Powder X-ray diffraction with Cu Kα radiation gave the lattice constants of undoped polycrystalline SnSe₂, prepared by melt reaction and annealing, in "Metallic conduction induced by direct anion site doping in layered SnSe2" (2016, doi:10.1038/srep19733). In this hexagonal crystal (P-3m1), a lies within the Se–Sn–Se layers and c is the repeat from one layer to the next.

| quantity, as the paper describes it | measured | unit | conditions | method | source |
| --- | --- | --- | --- | --- | --- |
| a: a, undoped sample A | 3.81043 ± 0.00035 | Å | – | powder X-ray diffraction | this paper |
| c: c, undoped sample A | 6.13279 ± 0.00037 | Å | – | powder X-ray diffraction | this paper |

Chlorine doping up to a nominal x = 0.04 changes neither length by more than 0.1 %, so a trace of dopant or a few stray carriers cannot explain the larger misses below.

**(a) Which levels of theory should be tried for a and c?**

*Solution.* Covalent bonds fix a, and a semilocal functional should give it within a percent or two: LDA usually short, PBE long, PBEsol between them. Weak attraction between layers fixes c. PBE lacks long-range dispersion, and so does the hybrid HSE06, expected to be the dearest rung. The meta-GGA r2SCAN holds some medium-range attraction. D3(BJ), rVV10 and the two vdW functionals supply the missing part, D3(BJ) at almost no extra cost.

**(b) Where do the levels fail, and in which part of the crystal?**

*Solution.* VASP 6.6.1 relaxed cell and atoms together at each level, with static nuclei.

| quantity | level | computed | measured | computed − measured |
| --- | --- | --- | --- | --- |
| lattice constant a (Å) | PBE, coarse k mesh, 300 eV, fewer-electron or softer datasets where they exist | 3.877 | 3.81043 ± 0.00035 | +0.067 (+1.8 %) |
|  | LDA | 3.805 |  | −0.005 (−0.1 %) |
|  | PBE | 3.874 |  | +0.063 (+1.7 %) |
|  | PBE+D3(BJ) | 3.841 |  | +0.030 (+0.8 %) |
|  | PBEsol | 3.820 |  | +0.010 (+0.3 %) |
|  | r2SCAN | 3.843 |  | +0.032 (+0.8 %) |
|  | r2SCAN+rVV10 | 3.830 |  | +0.020 (+0.5 %) |
|  | rev-vdW-DF2 | 3.866 |  | +0.056 (+1.5 %) |
|  | optB86b-vdW | 3.859 |  | +0.049 (+1.3 %) |
|  | HSE06 | 3.826 |  | +0.015 (+0.4 %) |
| lattice constant c (Å) | PBE, coarse k mesh, 300 eV, fewer-electron or softer datasets where they exist | 6.998 | 6.13279 ± 0.00037 | +0.866 (+14.1 %) |
|  | LDA | 5.891 |  | −0.242 (−3.9 %) |
|  | PBE | 6.933 |  | +0.800 (+13.0 %) |
|  | PBE+D3(BJ) | 6.007 |  | −0.125 (−2.0 %) |
|  | PBEsol | 6.150 |  | +0.017 (+0.3 %) |
|  | r2SCAN | 6.537 |  | +0.404 (+6.6 %) |
|  | r2SCAN+rVV10 | 6.239 |  | +0.106 (+1.7 %) |
|  | rev-vdW-DF2 | 6.091 |  | −0.042 (−0.7 %) |
|  | optB86b-vdW | 6.102 |  | −0.031 (−0.5 %) |
|  | HSE06 | 6.846 |  | +0.713 (+11.6 %) |

PBE and HSE06 miss c by more than a tenth. Numerical settings are not the main reason: PBE with a coarser mesh, lower cutoff and fewer valence electrons moves c by only 0.065 Å, and HSE06 was run with a mesh and cutoff no coarser than in that run. That small shift is partly chance, since restarting the coarse run moved its c from 6.789 to 6.998 Å. HSE06 was relaxed only once, from the PBE+D3(BJ) cell, so its c may be off by up to a similar amount, still well short of its miss.

The relaxed positions show that the levels differ mainly in the space between the layers. Leaving out the coarse run, the empty gap between layers ranges from 2.735 Å (LDA) to 3.742 Å (PBE), while the layer's own thickness, c minus that gap, varies by only 0.08 Å. HSE06 thus gives a good a and a poor c: exact exchange does not replace dispersion.

The measured cell, presumably at room temperature, already contains thermal and zero-point lengthening, roughly 0.3 to 0.6 % along c and 0.1 to 0.5 % along a. That could account for the small shortfall in c of optB86b-vdW and for most of that of rev-vdW-DF2, but not for those of PBE+D3(BJ) or LDA. It makes every overestimate slightly worse, including the 1.3 to 1.5 % by which the two vdW functionals stretch a.

Only PBEsol comes within 1 % on both axes. As it has no long-range dispersion either, theory suggests a fortunate balance in c. The PBE+D3(BJ) volume, 0.5 % too small, is also flattering: a long a offsets a short c.

**(c) r2SCAN overestimates c by 6.6 %. Did the relaxation stop too early?**

*Solution.* In the input, `ISIF = 3` frees the cell and `METAGGA = R2SCAN` selects the functional; no dispersion term is added.

The input:

```
=== INCAR ===
PREC = Accurate ; ENCUT = 600
EDIFF = 1E-6 ; ISMEAR = 0
SIGMA = 0.03 ; LREAL = False
LASPH = True ; NELM = 80
ALGO = Normal ; ISIF = 3
LWAVE = False ; LCHARG = False
METAGGA = R2SCAN ; LMIXTAU = True
IBRION = 2 ; NSW = 90
EDIFFG = -0.01
=== KPOINTS ===
Automatic mesh
0
Gamma
  9 9 5
=== POSCAR ===
SnSe2
1.0
    3.8110000000      0.0000000000      0.0000000000
   -1.9055000000      3.3004228138      0.0000000000
    0.0000000000      0.0000000000      6.1360000000
Sn Se
1 2
Direct
    0.0000000000      0.0000000000      0.0000000000
    0.3333333333      0.6666666667      0.2490000000
    0.6666666667      0.3333333333      0.7510000000
=== PAW datasets ===
Sn_d Se (PBE set)
```

Command:

```
mpirun -np 1 vasp_std > vasp.out
```

Printed output ([...] marks what is left out):

```
--- OSZICAR ---
   1 F= -.54586857E+02 E0= -.54586857E+02  d E =-.545869E+02
   2 F= -.54593731E+02 E0= -.54593731E+02  d E =-.687398E-02
   3 F= -.54631896E+02 E0= -.54631896E+02  d E =-.450390E-01
[...]
   9 F= -.54639383E+02 E0= -.54639383E+02  d E =-.506984E-02
  10 F= -.54637091E+02 E0= -.54637091E+02  d E =0.229175E-02
  11 F= -.54639659E+02 E0= -.54639659E+02  d E =-.276290E-03
--- OUTCAR ---
The static configuration has the point symmetry D_3d.
 Subroutine INISYM returns: Found 12 space group operations
 Found     50 irreducible k-points:
   k-points           NKPTS =     50   k-points in BZ     NKDIM =     50   number of bands    NBANDS=     17
[...]
  in kB       -0.2673566     -0.2673566     -0.1699020      0.0000000      0.0000000      0.0000000
  external PRESSURE =      -0.2348717 kB  Pullay stress =       0.0000000 kB
[...]
 VOLUME and BASIS-vectors are now :
  energy-cutoff  :      600.00
  volume of cell :       83.58
      direct lattice vectors                 reciprocal lattice vectors
     3.842521378  0.000000000  0.000000000     0.260245787  0.150252975  0.000000000
    -1.921260689  3.327721128  0.000000000    -0.000000000  0.300505950  0.000000000
    -0.000000000 -0.000000000  6.536517572    -0.000000000 -0.000000000  0.152986661
[...]
 POSITION                                       TOTAL-FORCE (eV/Angst)
     -0.00000      0.00000      0.00000         0.000000      0.000000      0.000000
     -0.00000      2.21848      1.57414        -0.000000     -0.000000      0.004272
      1.92126      1.10924      4.96238         0.000000      0.000000     -0.004272
[...]
  FREE ENERGIE OF THE ION-ELECTRON SYSTEM (eV)
  free  energy   TOTEN  =       -54.6396592329 eV
  energy  without entropy=      -54.6396592329  energy(sigma->0) =      -54.63965923
[...]
 reached required accuracy - stopping structural energy minimisation
[...]
```

It took 18 min of wall time (18 min of CPU time) on 1 MPI rank of Intel Xeon 6975P-C (Granite Rapids), shared host; peak memory 0.28 GiB.

The run reached its required accuracy, and c is the last of the direct lattice vectors. A second relaxation at the same level stopped after a single step, with the same c. The `in kB` line leaves −0.17 kbar along c, a slight wish to shrink. Even if the layers resist with only some 5 GPa, that is worth about 0.3 %, far less than the miss.

The functional is the likelier cause, and adding rVV10 supports this: c falls to 6.239 Å, with all of the change in the gap. The two r2SCAN+rVV10 relaxations took about 45 CPU minutes, against about 6 for PBEsol on the same processor model, mesh and cutoff, though PBEsol needed more ionic steps (25 against 16). The remaining 1.7 % has the wrong sign for thermal expansion; whether rVV10 binds these layers too weakly or r2SCAN itself repels them too strongly, these runs do not decide.
